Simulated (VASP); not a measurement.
**TaVCN: equation of state with PBE**

TaVCN:

```
CELL_PARAMETERS angstrom
1.53488 0.88617 4.97625
-1.53488 0.88617 4.97625
0.00000 -1.77233 4.97625
ATOMIC_POSITIONS crystal
Ta 0.25416 0.25416 0.25416
V 0.74094 0.74094 0.74094
N 0.49948 0.49948 0.49948
C 0.00543 0.00543 0.00543
```

The cell comes from a database or a generator and needn't be the stable form of this composition.

```json
{
  "Program": "VASP 6.6.1",
  "Task": "equation of state",
  "Functional": "PBE",
  "Potentials or basis": "VASP PAW PBE potentials, release 64 (Ta_pv, V_sv, N, C)",
  "Cutoff": "520 eV",
  "k mesh": "10 × 10 × 10",
  "Occupations": "fermi-dirac, width 0.05 eV",
  "Spin": "collinear spin, ferromagnetic start",
  "Starting moments": "[0.0, 2.0, 0.0, 0.0] μB",
  "Further INCAR settings": "ALGO = Normal; EDIFF = 1e-07; NBANDS = 28"
}
```

| Quantity | Value |
| --- | --- |
| Equilibrium volume | 10.13 Å³/atom |
| Bulk modulus at fixed shape and positions | 312 GPa |
| Pressure derivative of the bulk modulus | 4.3 (rough: it moves with the points fitted) |

Energy against volume, from the lowest point:
```csv
volume (Å³/atom),energy (meV/atom)
9.544,35.98
9.747,14.65
9.950,2.98
10.153,0.00
10.356,4.83
```

All runs of the series together: 51 min on 1 thread of Intel(R) Xeon(R) Platinum 8488C (Sapphire Rapids) (shared host).

Caveat: the cell was scaled at fixed shape and fractional positions, which overstates the stiffness of a crystal with free parameters, most of all of layers and chains. Spin-orbit coupling is left out, which matters for the levels of Ta.
